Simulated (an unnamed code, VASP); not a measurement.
# AlH3: VASP beside the unnamed code, part 2 of 2

Wanted: the spread between two codes on one cell, functional and k mesh. The cell is taken from a series of runs on this material, whose earlier steps may have relaxed, scaled, displaced or heated it; both programs get it as it stands.

VASP 6.6.1 and the unnamed code, in part a development build.

So far. Step 2 (VASP: single point, PBE0): The run ends at a pressure of -3.16 GPa, with forces up to 0.11 eV/Å.

**3. The unnamed code: single point, PBE0**

Level of this step: the unnamed code beside VASP: Kohn-Sham DFT, plane waves, PBE0 (unnamed code).

The unnamed code runs on its PAW soft_1 files.

The same cell, functional and mesh now go to the unnamed code, which takes its cutoff from its data sets.

Input file input.yaml:

```yaml
crystal:
  lattice:
    - [2.22465, 1.2844022764, 3.9345666667]
    - [-2.22465, 1.2844022764, 3.9345666667]
    - [0.0, -2.5688045527, 3.9345666667]
  atoms:
    - { symbol: Al, position: [0.0, 0.0, 0.0] }
    - { symbol: Al, position: [0.5, 0.5, 0.5] }
    - { symbol: H, position: [0.8886283537, 0.25, 0.6113716463] }
    - { symbol: H, position: [0.25, 0.6113716463, 0.8886283537] }
    - { symbol: H, position: [0.6113716463, 0.8886283537, 0.25] }
    - { symbol: H, position: [0.1113716463, 0.75, 0.3886283537] }
    - { symbol: H, position: [0.75, 0.3886283537, 0.1113716463] }
    - { symbol: H, position: [0.3886283537, 0.1113716463, 0.75] }
kpoints:
  mp_grid: { grid: [4, 4, 4] }
scf:
  occupations: { method: fixed }
hamiltonian:
  xc: pbe0
  pseudopotentials: { kind: paw, paw: { folder: soft_1 } }
output:
  efg: { quadrupole_moments_barn: { Al: 0.1466, H: 0.00285783 } }
```

Started as:

```console
> dft run input.yaml --threads 4 --pin off --max-ram 8192MiB --backend cpu --events-out ev --progress --plain --runs-dir out
```

Numbers of over 12 decimals in the logs are rounded to 6 here.

Output:

```text
Engine: dft (development build), aarch64-unknown-linux-gnu
Pseudopotentials: kind: paw
Pseudopotential: Al, paw, valence charge 3, recommended cutoff 420 eV (normal), soft_1/Al.paw
Pseudopotential: H, paw, valence charge 1, recommended cutoff 420 eV (normal), soft_1/H.paw
Functional definition: PBE0
  parameter a = 0.25
  parameter kappa = 0.804
  parameter beta = 0.066725
  exchange = (1 - a)*pbe_x(kappa = kappa, mu = beta*pi^2/3) + a*exact_x
  correlation = pbe_c(beta = beta)
davidson cushion auto → on  (no smearing: the cushion is to keep the highest requested band from converging to the state above it; pin scf.eigensolver.cushion to override)
Crystal: 8 atoms, lattice volume = 67.454 Å³
Basis set: ecut = 420 eV, 1309 PW (Γ)
Bands: 14, of which v1, the nominal top of the filled ones, is band 6 counted from 1 (5 counted from 0)
Symmetry: 12 space group operations
Space group: R-3c (ITA 167), of the structure as read, at distance tolerance 4.1e-5 Å
k-points: 13 of 64
Non-local potential: Al, projectors of the file, l = 0: 2, l = 1: 2, l = 2: 1
Non-local potential: H, projectors of the file, l = 0: 2, l = 1: 1
PAW form: soft (Blöchl's): semilocal exchange-correlation on the pseudo side does not see the compensation charge
PAW frozen core: Al, regenerated for the run's functional, and the local potential with it (the file was generated under x = pbe(κ = 0.804, μ = 0.219515), c = pbe(β = 0.066725))
PAW one-centre angular grid: Al, 110 points (default); XC on 64 Gauss nodes
PAW one-centre angular grid: H, 110 points (default); XC on 64 Gauss nodes
Initial density: superposition of atomic densities (chi_scale 0.1, normalization cell, long waves kept (reshape's long-wave potential 0.00 eV rms))
Initial wavefunctions: pseudopotential atomic-orbital guess
Functional: x = pbe(κ = 0.804, μ = 0.219515), c = pbe(β = 0.066725), warm-up for x = 0.75 pbe(κ = 0.804, μ = 0.219515) + 0.25 exact, c = pbe(β = 0.066725)
iter 1 solved again at ethr=3.44e-2 eV; its pass at ethr=1.00e-1 eV (dr2=4.13e0 eV) is discarded
SCF iter   1: F=—  HF=-1171.484153 eV  |F-HF|=—  |Δ(HF+E_count)|=         —  Δρ=9.08e-2  dr2=4.12e0  ethr=3.44e-2  ⟨swp⟩=2.2  Hψ=1159  notcnv=0
preconditioner: auto → none  [insulator: Δε(μ)=3.258 eV  Ē_g=11.605 eV  n_scr=14 (ndim 8)  ℏωp=15.7 eV  f_vac=0.000]
SCF iter   2: F=—  HF=-1170.426346 eV  |F-HF|=—  |Δ(HF+E_count)|=    1.06e0  Δρ=3.36e-2  dr2=6.00e-1  ethr=3.44e-2  ⟨swp⟩=2.0  Hψ=416  notcnv=0
iter 3 solved again at ethr=1.58e-5 eV; its pass at ethr=5.00e-3 eV (dr2=1.90e-3 eV) is discarded
SCF iter   3: F=—  HF=-1170.262178 eV  |F-HF|=—  |Δ(HF+E_count)|=   1.64e-1  Δρ=2.29e-3  dr2=2.27e-3  ethr=1.58e-5  ⟨swp⟩=4.8  Hψ=1112  notcnv=0  defer=1
SCF iter   4: F=-1170.262661 eV  HF=-1170.262703 eV  |F-HF|=4.17e-5  |Δ(HF+E_count)|=   5.24e-4  Δρ=3.40e-4  dr2=9.70e-5  ethr=1.58e-5  ⟨swp⟩=3.0  Hψ=580  notcnv=0
SCF 1 stopped early in 4 iterations: F = -1170.262661 eV  dr2 = 9.70e-5
  greatest PAW one-centre occupation: 0.383 electrons in one spin orbital (limit 2), on the Al atom at site 1 (counted from 0), in its partial waves of l = 0
Initial density: handed on by an earlier stage of this run
Initial wavefunctions: those handed on with the density
Functional: x = 0.75 pbe(κ = 0.804, μ = 0.219515) + 0.25 exact, c = pbe(β = 0.066725)
Frozen-core exchange: fock
iter 1 solved again at ethr=4.91e-5 eV; its pass at ethr=1.00e-1 eV (dr2=5.89e-3 eV) is discarded
SCF iter   1: F=—  HF=-1171.770005 eV  |F-HF|=—  |Δ(HF+E_count)|=         —  Δρ=2.68e-3  dr2=5.90e-3  ethr=4.91e-5  ⟨swp⟩=4.5  Hψ=1048  notcnv=0
preconditioner: auto → none  [insulator: Δε(μ)=4.209 eV  Ē_g=13.596 eV  n_scr=14 (ndim 8)  ℏωp=15.7 eV  f_vac=0.000]
SCF iter   2: F=—  HF=-1171.766986 eV  |F-HF|=—  |Δ(HF+E_count)|=   3.02e-3  Δρ=1.15e-3  dr2=7.80e-4  ethr=4.91e-5  ⟨swp⟩=2.0  Hψ=416  notcnv=0
iter 3 solved again at ethr=9.50e-8 eV; its pass at ethr=6.50e-6 eV (dr2=1.14e-5 eV) is discarded
[...]
SCF 2 stopped early in 3 iterations: F = -1171.766639 eV  dr2 = 1.16e-5
  greatest PAW one-centre occupation: 0.379 electrons in one spin orbital (limit 2), on the Al atom at site 1 (counted from 0), in its partial waves of l = 0
hybrid outer 1: dexx = +4.804e-3 eV
Frozen-core exchange: fock
[...]
preconditioner: auto → none  [insulator: Δε(μ)=4.205 eV  Ē_g=13.601 eV  n_scr=14 (ndim 8)  ℏωp=15.7 eV  f_vac=0.000]
SCF iter   2: F=—  HF=-1171.772089 eV  |F-HF|=—  |Δ(HF+E_count)|=   3.59e-5  Δρ=1.90e-4  dr2=1.77e-5  ethr=9.39e-7  ⟨swp⟩=2.8  Hψ=429  notcnv=0
iter 3 solved again at ethr=1.73e-9 eV; its pass at ethr=1.48e-7 eV (dr2=2.07e-7 eV) is discarded
SCF iter   3: F=—  HF=-1171.772087 eV  |F-HF|=—  |Δ(HF+E_count)|=   2.62e-6  Δρ=3.16e-5  dr2=2.13e-7  ethr=1.73e-9  ⟨swp⟩=3.5  Hψ=1041  notcnv=0
SCF iter   4: F=-1171.772087 eV  HF=-1171.772087 eV  |F-HF|=4.87e-10  |Δ(HF+E_count)|=   9.37e-8  Δρ=2.75e-6  dr2=4.41e-9  ethr=1.73e-9  ⟨swp⟩=2.7  Hψ=431  notcnv=0
SCF 3 converged in 4 iterations: F = -1171.772087 eV  dr2 = 4.41e-9
  greatest PAW one-centre occupation: 0.378 electrons in one spin orbital (limit 2), on the Al atom at site 1 (counted from 0), in its partial waves of l = 0
hybrid outer 2: dexx = +9.758e-5 eV
Frozen-core exchange: fock
SCF iter   1: F=—  HF=-1171.772203 eV  |F-HF|=—  |Δ(HF+E_count)|=         —  Δρ=1.05e-4  dr2=5.97e-6  ethr=1.63e-7  ⟨swp⟩=3.2  Hψ=470  notcnv=0
preconditioner: auto → none  [insulator: Δε(μ)=4.207 eV  Ē_g=13.602 eV  n_scr=14 (ndim 8)  ℏωp=15.7 eV  f_vac=0.000]
SCF iter   2: F=—  HF=-1171.772200 eV  |F-HF|=—  |Δ(HF+E_count)|=   2.35e-6  Δρ=3.73e-5  dr2=7.61e-7  ethr=4.97e-8  ⟨swp⟩=2.0  Hψ=416  notcnv=0
iter 3 solved again at ethr=3.17e-11 eV; its pass at ethr=6.34e-9 eV (dr2=3.80e-9 eV) is discarded
SCF iter   3: F=-1171.772200 eV  HF=-1171.772200 eV  |F-HF|=5.10e-10  |Δ(HF+E_count)|=   2.65e-7  Δρ=3.43e-6  dr2=3.97e-9  ethr=3.17e-11  ⟨swp⟩=3.7  Hψ=1061  notcnv=0
SCF 4 converged in 3 iterations: F = -1171.772200 eV  dr2 = 3.97e-9
hybrid outer 3: dexx = +2.743e-6 eV, Δε = 3.13e-3 eV (about 6.30e-4 eV left of the loop's levels)
Frozen-core exchange: fock
SCF iter   1: F=—  HF=-1171.772204 eV  |F-HF|=—  |Δ(HF+E_count)|=         —  Δρ=1.91e-5  dr2=1.92e-7  ethr=8.33e-9  ⟨swp⟩=3.2  Hψ=451  notcnv=0
SCF iter   2: F=-1171.772203 eV  HF=-1171.772203 eV  |F-HF|=1.17e-8  |Δ(HF+E_count)|=   6.61e-8  Δρ=7.00e-6  dr2=2.65e-8  ethr=1.60e-9  ⟨swp⟩=2.0  Hψ=416  notcnv=0
SCF 5 converged in 2 iterations: F = -1171.772203 eV  dr2 = 2.65e-8
hybrid outer 4: dexx = +1.047e-7 eV, Δε = 6.38e-4 eV (about 2.14e-4 eV left of the loop's levels)
hybrid SCF converged: 4 outer / 12 inner (+4 warm-up), |dexx| = 1.05e-7 eV, tail = 2.54e-8 eV
Stability not checked: this state was not tested for a lower state beside it, because the functional holds exact exchange (a hybrid, or Hartree-Fock), whose exchange loop this test does not read (fock_operator; see scf.lower_state_search)
Free energy (F): -1171.772204 eV
Frozen-core exchange: fock
Harris-Foulkes:  -1171.772204 eV  (|F-HF|=1.17e-8)
Internal energy: -1171.772204 eV  (E = F + TS)
E sigma→0 (E₀):  -1171.772204 eV
Fermi energy:    -0.075704 eV
--- Per-component energies (eV) ---
  E_band       = -41.273562
  E_kinetic    = 130.873395
  E_local      = -81.987532  (includes V_loc(G=0)·N_el)
  E_nonlocal   = 20.859404
  E_hartree    = 23.286314
  E_xc         = -100.752561
  E_vxc        = -100.370759  (∫ρ·V_xc dr)
  E_exx        = -23.517100  (= α·E_x^exact, valence–valence)
  E_paw        = -949.343473  (= ΣΔE_a)
  E_vpaw       = -10.180324  (= ΣTr[D̂ρ^β])
  E_aug_tail   = -0.005886  (compensation charges beyond the density's cutoff)
  E_ewald      = -191.092462
  E_core_change = -0.092303  (= ΣΔE_core)
  E_smearing   = -0.000000  (= −TS)
  E_closure    = 0.000000  (closes the sum)
  Σ components = -1171.772204   (vs F -1171.772204, Δ=0.00e0)
--- PAW observables at the nuclei: V_zz in 10²¹ V/m², potentials from the cell's mean, atoms counted from 1 ---
  atom   1  Al V_zz =    +0.024255   η = 0.0000   by run symmetry: allowed   C_q = +0.0860 MHz
            electrostatic potential = -1222.912052 V   contact ρ = 10121.617765 e/Å³
  atom   2  Al V_zz =    +0.024255   η = 0.0000   by run symmetry: allowed   C_q = +0.0860 MHz
            electrostatic potential = -1222.912052 V   contact ρ = 10121.617765 e/Å³
  atom   3  H  V_zz =    +1.230561   η = 0.1702   by run symmetry: allowed   C_q = +0.0850 MHz
            electrostatic potential = -39.057628 V   contact ρ = 3.070931 e/Å³
  atom   4  H  V_zz =    +1.230561   η = 0.1702   by run symmetry: allowed   C_q = +0.0850 MHz
            electrostatic potential = -39.057628 V   contact ρ = 3.070931 e/Å³
  atom   5  H  V_zz =    +1.230561   η = 0.1702   by run symmetry: allowed   C_q = +0.0850 MHz
            electrostatic potential = -39.057628 V   contact ρ = 3.070931 e/Å³
  atom   6  H  V_zz =    +1.230561   η = 0.1702   by run symmetry: allowed   C_q = +0.0850 MHz
            electrostatic potential = -39.057628 V   contact ρ = 3.070931 e/Å³
  atom   7  H  V_zz =    +1.230561   η = 0.1702   by run symmetry: allowed   C_q = +0.0850 MHz
            electrostatic potential = -39.057628 V   contact ρ = 3.070931 e/Å³
  atom   8  H  V_zz =    +1.230561   η = 0.1702   by run symmetry: allowed   C_q = +0.0850 MHz
            electrostatic potential = -39.057628 V   contact ρ = 3.070931 e/Å³
--- Band table (eV; the first three rows and the last of 13) ---
  k-point 0: bands = ["-9.5546", "-2.5327", "-1.8511", "-1.8511", "-0.1356", "-0.1356", "4.1311", "7.8267"]
  k-point 1: bands = ["-8.8769", "-3.9895", "-2.2605", "-1.9805", "-0.8333", "-0.5101", "5.1614", "6.9319"]
  k-point 2: bands = ["-6.9060", "-6.9060", "-1.8414", "-1.8414", "-1.4280", "-1.4280", "5.7910", "5.7910"]
  k-point 12: bands = ["-7.2078", "-7.2078", "-1.3336", "-1.3336", "-1.3336", "-1.3336", "6.7907", "6.7907"]
  guard bands above this table: 6 of the run's 14 bands. The solve was not asked for them (output.publish_guard_bands: true or output.eigenvalues: true publishes all)
fft plans: ranked — 4 lengths (probe disabled); 7 noted on the structural route
```

It took 6 s on 4 threads of Arm Neoverse V1, shared host; peak memory 0.61 GiB.

The column dr2 measures how far the density is from self-consistency, as an energy; F and HF (Harris–Foulkes) agree once it is small.

**4. Comparison**

Known differences besides the potentials themselves: exact exchange at q = 0 is treated differently, which shows on coarse meshes; VASP keeps PBE cores, the unnamed code makes them for the functional; fixed occupations in the unnamed code, narrow Gaussian smearing in VASP; the cutoff is 420 eV in the unnamed code and 400 eV in VASP; VASP takes a coarser grid for exact exchange (PRECFOCK = Fast). Total energies have different zeros and are not compared.

Compared:

```
              quantity  unnamed  VASP  difference
gap on the k mesh (eV)   4.207  4.149      +0.057
```

A gap on the mesh is an upper bound, since the band edges may lie between its points.

**5. Outcome**

```
difference in gap on the k mesh (single point, PBE0) : 0.057 eV
```

What this shows: The difference in gap on the k mesh is 0.057 eV (single point, PBE0), within the 0.08 eV picked in this series as the mark of a large difference. How closely two codes agree says nothing of how well the functional describes the real material.

[Lines on the potential files, build, host, timing and source positions are cut from VASP's logs without a mark.]

[Logs are printed without paths, hosts, clocks, repeated set-up lines and the standing remarks that a program may print on its own settings, such as how far it seeks lower states.]

[Hosts, paths, dates, database ids (printed as entryN), source tags and the programs' standing remarks are cut or masked in the printed files.]

[VASP runs that did not converge can be left out without a line of their own.]
